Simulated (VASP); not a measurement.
# Ca3Si4Ir4 (I-43m) in VASP: a series of runs

The runs below take Ca3Si4Ir4 through single point, with r2SCAN.

All numbers are computed with VASP 6.6.1; they aren't measurements. Logs are shortened: lines on timing, memory, paths and dates and some standing lists are left out, and cuts for length are marked.

## Step 1: The cell of the first run

The structure is cubic, space group I-43m (No. 217). The conventional cell has a = 7.521 Å, b = 7.521 Å, c = 7.521 Å, α = 90.00°, β = 90.00°, γ = 90.00°. Ca (site symmetry -42m) has 8 Si at 3.08 to 3.64 Å and 8 Ir at 3.09 to 3.98 Å and 4 Ca at 3.76 Å within 4.1 Å. Within 3.1 Å of Si (site symmetry 3m) lie 4 Ir at 2.32 to 2.46 Å and 3 Ca at 3.08 Å. Within 3.1 Å of Ir (site symmetry 3m) lie 4 Si at 2.32 to 2.46 Å and 3 Ir at 2.95 Å and 3 Ca at 3.09 Å.

## Step 2: Single point, r2SCAN

Input file POSCAR:

```
Ca3Si4Ir4
1.0
   -3.7604271700      3.7604271700      3.7604271700
    3.7604271700     -3.7604271700      3.7604271700
    3.7604271700      3.7604271700     -3.7604271700
Ca Si Ir
3 4 4
Direct
    0.0000000000      0.5000000000      0.5000000000
    0.5000000000      0.0000000000      0.5000000000
    0.5000000000      0.5000000000      0.0000000000
    0.6341209247      0.6341209247      0.6341209247
    0.3658790753      0.0000000000      0.0000000000
    0.0000000000      0.0000000000      0.3658790753
    0.0000000000      0.3658790753      0.0000000000
    0.2773611318      0.2773611318      0.2773611318
    0.7226388682      0.0000000000      0.0000000000
    0.0000000000      0.0000000000      0.7226388682
    0.0000000000      0.7226388682      0.0000000000
```

Input file INCAR.step1:

```
ALGO = Normal
EDIFF = 1E-4
ENCUT = 520
GGA = PE
ISMEAR = -1
LASPH = True
LCHARG = False
LREAL = False
LWAVE = True
NBANDS = 52
NELM = 100
PREC = Accurate
SIGMA = 0.1
```

Input file INCAR.step2:

```
ALGO = Normal
EDIFF = 1E-6
ENCUT = 520
ISIF = 2
ISMEAR = -1
ISTART = 1
LASPH = True
LCHARG = False
LMIXTAU = True
LREAL = False
LWAVE = False
METAGGA = R2SCAN
NBANDS = 52
NELM = 100
PREC = Accurate
SIGMA = 0.1
```

Input file KPOINTS:

```
k-points
0
Gamma
  7 7 7
```

Potentials or basis: VASP PAW PBE potentials, release 64 (Ca_sv, Si, Ir).

Command:

```bash
cat potpaw_PBE.64/Ca_sv/POTCAR potpaw_PBE.64/Si/POTCAR potpaw_PBE.64/Ir/POTCAR > POTCAR
cp INCAR.step1 INCAR
mpirun -np 1 vasp_std > vasp.out
cp INCAR.step2 INCAR
mpirun -np 1 vasp_std > vasp.out
```

OUTCAR:

```text
EDIFF = 1E-6
   ENCUT = 520
   ISIF = 2
   ISMEAR = -1
   ISTART = 1
   LASPH = True
   LREAL = False
   METAGGA = R2SCAN
   NELM = 100
   PREC = Accurate

 ion  position               nearest neighbor table
   1  0.000  0.500  0.500-   4 3.08   5 3.08   7 3.08   6 3.08  11 3.09   8 3.09  10 3.09   9 3.09

   2  0.500  0.000  0.500-   4 3.08   7 3.08   5 3.08   6 3.08  10 3.09   8 3.09   9 3.09  11 3.09

   3  0.500  0.500  0.000-   4 3.08   6 3.08   5 3.08   7 3.08  11 3.09   8 3.09   9 3.09  10 3.09

   4  0.634  0.634  0.634-   8 2.32  10 2.46   9 2.46  11 2.46   2 3.08   3 3.08   1 3.08
   5  0.366  0.000  0.000-   9 2.32  11 2.46  10 2.46   8 2.46   2 3.08   3 3.08   1 3.08
   6  0.000  0.000  0.366-  10 2.32   8 2.46   9 2.46  11 2.46   1 3.08   2 3.08   3 3.08
   7  0.000  0.366  0.000-  11 2.32   9 2.46  10 2.46   8 2.46   1 3.08   3 3.08   2 3.08
   8  0.277  0.277  0.277-   4 2.32   6 2.46   5 2.46   7 2.46  10 2.95  11 2.95   9 2.95   2 3.09
                             3 3.09   1 3.09
   9  0.723  0.000  0.000-   5 2.32   7 2.46   6 2.46   4 2.46   8 2.95  10 2.95  11 2.95   1 3.09
                             2 3.09   3 3.09
  10  0.000  0.000  0.723-   6 2.32   4 2.46   5 2.46   7 2.46   8 2.95   9 2.95  11 2.95   3 3.09
                             1 3.09   2 3.09
  11  0.000  0.723  0.000-   7 2.32   5 2.46   6 2.46   4 2.46   8 2.95   9 2.95  10 2.95   2 3.09
                             1 3.09   3 3.09

  LATTYP: Found a body centered cubic cell.
 ALAT       =     7.5208543400

  Lattice vectors:

 A1 = (  -3.7604271700,   3.7604271700,   3.7604271700)
 A2 = (   3.7604271700,  -3.7604271700,   3.7604271700)
 A3 = (   3.7604271700,   3.7604271700,  -3.7604271700)

Analysis of symmetry for initial positions (statically):
=====================================================================
 Subroutine PRICEL returns:
 Original cell was already a primitive cell.

 Routine SETGRP: Setting up the symmetry group for a
 body centered cubic supercell.

 Subroutine GETGRP returns: Found 24 space group operations
 (whereof 24 operations were pure point group operations)
 out of a pool of 48 trial point group operations.

The static configuration has the point symmetry T_d .

Analysis of symmetry for dynamics (positions and initial velocities):
=====================================================================
 Subroutine PRICEL returns:
 Original cell was already a primitive cell.

 Routine SETGRP: Setting up the symmetry group for a
 body centered cubic supercell.

 Subroutine GETGRP returns: Found 24 space group operations
 (whereof 24 operations were pure point group operations)
 out of a pool of 48 trial point group operations.

The dynamic configuration has the point symmetry T_d .

 Subroutine INISYM returns: Found 24 space group operations
 (whereof 24 operations are pure point group operations),
 and found     1 'primitive' translations

----------------------------------------------------------------------------------------

                                     Primitive cell

  volume of cell :     212.7020

  direct lattice vectors                    reciprocal lattice vectors
    -3.760427170  3.760427170  3.760427170     0.000000000  0.132963618  0.132963618
     3.760427170 -3.760427170  3.760427170     0.132963618  0.000000000  0.132963618
     3.760427170  3.760427170 -3.760427170     0.132963618  0.132963618  0.000000000

  length of vectors
     6.513250917  6.513250917  6.513250917     0.188038951  0.188038951  0.188038951

  position of ions in fractional coordinates (direct lattice)
     0.000000000  0.500000000  0.500000000
     0.500000000  0.000000000  0.500000000
     0.500000000  0.500000000  0.000000000
     0.634120925  0.634120925  0.634120925
     0.365879075  0.000000000  0.000000000
     0.000000000  0.000000000  0.365879075
     0.000000000  0.365879075  0.000000000
     0.277361132  0.277361132  0.277361132
     0.722638868  0.000000000  0.000000000
     0.000000000  0.000000000  0.722638868
     0.000000000  0.722638868  0.000000000

  ion indices of the primitive-cell ions
   primitive index   ion index
                 1           1
                 2           2
                 3           3
                 4           4
                 5           5
                 6           6
                 7           7
                 8           8
                 9           9
                10          10
                11          11

----------------------------------------------------------------------------------------

 KPOINTS: k-points

Automatic generation of k-mesh.
 Grid dimensions read from file:
 generate k-points for:    7    7    7

 Generating k-lattice:

  Cartesian coordinates                     Fractional coordinates (reciprocal lattice)
     0.000000000  0.018994803  0.018994803     0.142857143  0.000000000  0.000000000
     0.018994803  0.000000000  0.018994803     0.000000000  0.142857143  0.000000000
     0.018994803  0.018994803  0.000000000     0.000000000  0.000000000  0.142857143

  Length of vectors
     0.026862707  0.026862707  0.026862707

  Shift w.r.t. Gamma in fractional coordinates (k-lattice)
     0.000000000  0.000000000  0.000000000

 Subroutine IBZKPT returns following result:
 ===========================================

 Found     20 irreducible k-points:

 Following reciprocal coordinates:
            Coordinates               Weight
  0.000000  0.000000  0.000000      1.000000
  0.142857  0.000000  0.000000     12.000000
  0.285714  0.000000  0.000000     12.000000
  0.428571  0.000000  0.000000     12.000000
  0.142857  0.142857  0.000000     24.000000
  0.285714  0.142857  0.000000     48.000000
[... 12 lines left out ...]
 -0.428571 -0.428571  0.285714      8.000000
 -0.428571  0.428571  0.428571      6.000000
   k-points           NKPTS =     20   k-points in BZ     NKDIM =     20   number of bands    NBANDS=     52
   number of dos      NEDOS =    301   number of ions     NIONS =     11
   total plane-waves  NPLWV = 110592
   dimension x,y,z NGX =    48 NGY =   48 NGZ =   48
   dimension x,y,z NGXF=    96 NGYF=   96 NGZF=   96
   ions per type =               3   4   4
   NGX,Y,Z   is equivalent  to a cutoff of  12.25, 12.25, 12.25 a.u.
   NGXF,Y,Z  is equivalent  to a cutoff of  24.50, 24.50, 24.50 a.u.
 SYSTEM =  unknown system
   PREC   = accura    normal or accurate (medium, high low for compatibility)
   ISTART =      1    job   : 0-new  1-cont  2-samecut
   ICHARG =      0    charge: 1-file 2-atom 10-const
   ISPIN  =      1    spin polarized calculation?
   LNONCOLLINEAR =      F non collinear calculations
   LSORBIT =      F    spin-orbit coupling
   LASPH  =      T    aspherical Exc in radial PAW
   ENCUT  =  520.0 eV  38.22 Ry    6.18 a.u.  12.11 12.11 12.11*2*pi/ulx,y,z
   NELM   =    100;   NELMIN=  2; NELMDL=  0     # of ELM steps
   EDIFF  = 0.1E-05   stopping-criterion for ELM
   LREAL  =      F    real-space projection
   EDIFFG = 0.1E-04   stopping-criterion for IOM
   NSW    =      0    number of steps for IOM
   IBRION =     -1    ionic relax: 0-MD 1-quasi-New 2-CG
   NFREE  =      0    steps in history (QN), initial steepest desc. (CG)
   ISIF   =      2    stress and relaxation
   ISYM   =      2    0-nonsym 1-usesym 2-fastsym
   POTIM  = 0.5000    time-step for ionic-motion
   TEBEG  =    0.0;   TEEND  =   0.0 temperature during run
   PSTRESS=    0.0 pullay stress
   NELECT =      82.0000    total number of electrons
   NUPDOWN=      -1.0000    fix difference up-down
   EMIN   =  10.00;   EMAX   =-10.00  energy-range for DOS
   EFERMI =   0.00;   METHOD = LEGACY
   ISMEAR =    -1;   SIGMA  =   0.10  broadening in eV -4-tet -1-fermi 0-gaus
   EFERMI_NEDOS =   21; number of points for ismear=-14 and -15
   IALGO  =     38    algorithm
   IMIX   =      4    mixing-type and parameters
     AMIX     =   0.40;   BMIX     =  1.00
     AMIX_MAG =   1.60;   BMIX_MAG =  1.00
  volume/ion in A,a.u.               =      19.34       130.49
  Fermi-wavevector in a.u.,A,eV,Ry     =   1.191486  2.251582 19.315359  1.419639
  Thomas-Fermi vector in A             =   2.327546
   LORBIT       =      0    0 simple, 1 ext, 2 COOP (PROOUT), +10 PAW based schemes
   METAGGA = R2SCAN    functional components
   LHFCALC =     F    Hartree Fock is set to
   AEXX    =    0.0000 exact exchange contribution
   IVDW    =     0    specifies the selected vdW correction
   LEPSILON=     F    determine dielectric tensor
   LRPA    =     F    only Hartree local field effects (RPA)
 non-spin polarized calculation
  energy-cutoff  :      520.00
  volume of cell :      212.70
 maximum number of plane-waves:      5742
   NGX = 25   NGY = 25   NGZ = 25

 number of electron      82.0000011 magnetization

 Free energy of the ion-electron system (eV)
  ---------------------------------------------------
  ext. energy  EPLUGINS =         0.00000000
  ---------------------------------------------------
  free energy    TOTEN  =      -276.34363407 eV

  energy without entropy =     -276.19429306  energy(sigma->0) =     -276.26896356

 E-fermi :   6.1758     XC(G=0): -11.4117

 val. band max:        6.1659887200   @ k =  -0.4286  -0.4286   0.1429
 cond. band min:       6.2660016502   @ k =   0.1429   0.1429   0.0000
 fundamental gap:      0.1000129302
 Fermi energy:         6.1758454994

 k-point     1 :       0.0000    0.0000    0.0000
  band No.  band energies     occupation
      1     -36.4972      2.00000
      2     -36.4854      2.00000
      3     -36.4854      2.00000
      4     -16.7529      2.00000
      5     -16.7529      2.00000
      6     -16.7528      2.00000
[... 44 lines left out ...]
     51       9.8954      0.00000
     52      10.0696      0.00000

 k-point     2 :       0.1429    0.0000    0.0000
  band No.  band energies     occupation
      1     -36.4967      2.00000
      2     -36.4859      2.00000
      3     -36.4854      2.00000
      4     -16.7532      2.00000
      5     -16.7478      2.00000
      6     -16.7473      2.00000
[... 44 lines left out ...]
     51       9.9616      0.00000
     52      10.0879      0.00000

 k-point     3 :       0.2857    0.0000    0.0000
  band No.  band energies     occupation
      1     -36.4952      2.00000
      2     -36.4873      2.00000
      3     -36.4855      2.00000
      4     -16.7539      2.00000
      5     -16.7335      2.00000
      6     -16.7318      2.00000
[... 44 lines left out ...]
     51       9.8671      0.00000
     52      10.0677      0.00000
[... 826 lines left out ...]
 k-point    19 :      -0.4286   -0.4286    0.2857
  band No.  band energies     occupation
      1     -36.4926      2.00000
      2     -36.4926      2.00000
      3     -36.4827      2.00000
      4     -16.7518      2.00000
      5     -16.7513      2.00000
      6     -16.7512      2.00000
[... 44 lines left out ...]
     51       9.5933      0.00000
     52       9.9307      0.00000

 k-point    20 :      -0.4286    0.4286    0.4286
  band No.  band energies     occupation
      1     -36.4931      2.00000
      2     -36.4926      2.00000
      3     -36.4822      2.00000
      4     -16.7573      2.00000
      5     -16.7573      2.00000
      6     -16.7520      2.00000
[... 44 lines left out ...]
     51       9.5279      0.00000
     52       9.9164      0.00000

------------------------ aborting loop because EDIFF is reached ----------------------------------------

  FORCE on cell =-STRESS in cart. coord.  units (eV):
  Direction    XX          YY          ZZ          XY          YZ          ZX
  --------------------------------------------------------------------------------------
  -------------------------------------------------------------------------------------
  Total       -6.2776459     -6.2776459     -6.2776459      0.0000000      0.0000000     -0.0000000
  in kB      -47.2863572    -47.2863572    -47.2863572      0.0000000      0.0000000     -0.0000000
  external PRESSURE =     -47.2863572 kB  Pullay stress =       0.0000000 kB

 VOLUME and BASIS-vectors are now :
 -----------------------------------------------------------------------------
  energy-cutoff  :      520.00
  volume of cell :      212.70
      direct lattice vectors                 reciprocal lattice vectors
    -3.760427170  3.760427170  3.760427170     0.000000000  0.132963618  0.132963618
     3.760427170 -3.760427170  3.760427170     0.132963618  0.000000000  0.132963618
     3.760427170  3.760427170 -3.760427170     0.132963618  0.132963618  0.000000000

 POSITION                                       TOTAL-FORCE (eV/Angst)
 -----------------------------------------------------------------------------------
      3.76043      0.00000      0.00000        -0.000000      0.000000      0.000000
      0.00000      3.76043      0.00000        -0.000000      0.000000      0.000000
      0.00000      0.00000      3.76043        -0.000000      0.000000      0.000000
      2.38457      2.38457      2.38457        -0.005339     -0.005339     -0.005339
     -1.37586      1.37586      1.37586        -0.005339      0.005339      0.005339
      1.37586      1.37586     -1.37586         0.005339      0.005339     -0.005339
      1.37586     -1.37586      1.37586         0.005339     -0.005339      0.005339
      1.04300      1.04300      1.04300         0.018520      0.018520      0.018520
     -2.71743      2.71743      2.71743         0.018520     -0.018520     -0.018520
      2.71743      2.71743     -2.71743        -0.018520     -0.018520      0.018520
      2.71743     -2.71743      2.71743        -0.018520      0.018520     -0.018520
 -----------------------------------------------------------------------------------
    total drift:                               -0.000004     -0.000004     -0.000004

  FREE ENERGIE OF THE ION-ELECTRON SYSTEM (eV)
  ---------------------------------------------------
  free  energy   TOTEN  =      -276.3436340674 eV

  energy  without entropy=     -276.1942930591  energy(sigma->0) =     -276.26896356
```

It took 7.8 min on 1 thread of AMD EPYC 9R45 (Zen 5), shared host; peak memory 0.46 GiB.

Results:

```
Free energy            : -276.3436 eV
Pressure               : -4.7 GPa
Largest force          : 0.032 eV/Å
Band gap on the k mesh : zero (bands 41 and 42 overlap by 0.86 eV)
```

Forces on the atoms (eV/Å):
```
Ca   0.000  0.000  0.000
Ca   0.000  0.000  0.000
Ca   0.000  0.000  0.000
Si  -0.005 -0.005 -0.005
Si  -0.005  0.005  0.005
Si   0.005  0.005 -0.005
Si   0.005 -0.005  0.005
Ir   0.019  0.019  0.019
Ir   0.019 -0.019 -0.019
Ir  -0.019 -0.019  0.019
Ir  -0.019  0.019 -0.019
```

Levels at points of the mesh, in eV from the Fermi level:
| k point | band 39 | band 40 | band 41 | band 42 | band 43 | band 44 |
| --- | --- | --- | --- | --- | --- | --- |
| (0.00, 0.00, 0.00) | -0.93 | -0.93 | 0.23 | 0.23 | 1.21 | 1.21 |

Caveat: the cell stands under tension; the PAW data sets were made with another functional, which shifts forces and pressure a little; spin-orbit coupling is left out, which moves the levels of the heavy elements.

(Part 1 of 2 ends here.)

The gap in the log of VASP goes by the Fermi energy; the results here count the filled bands.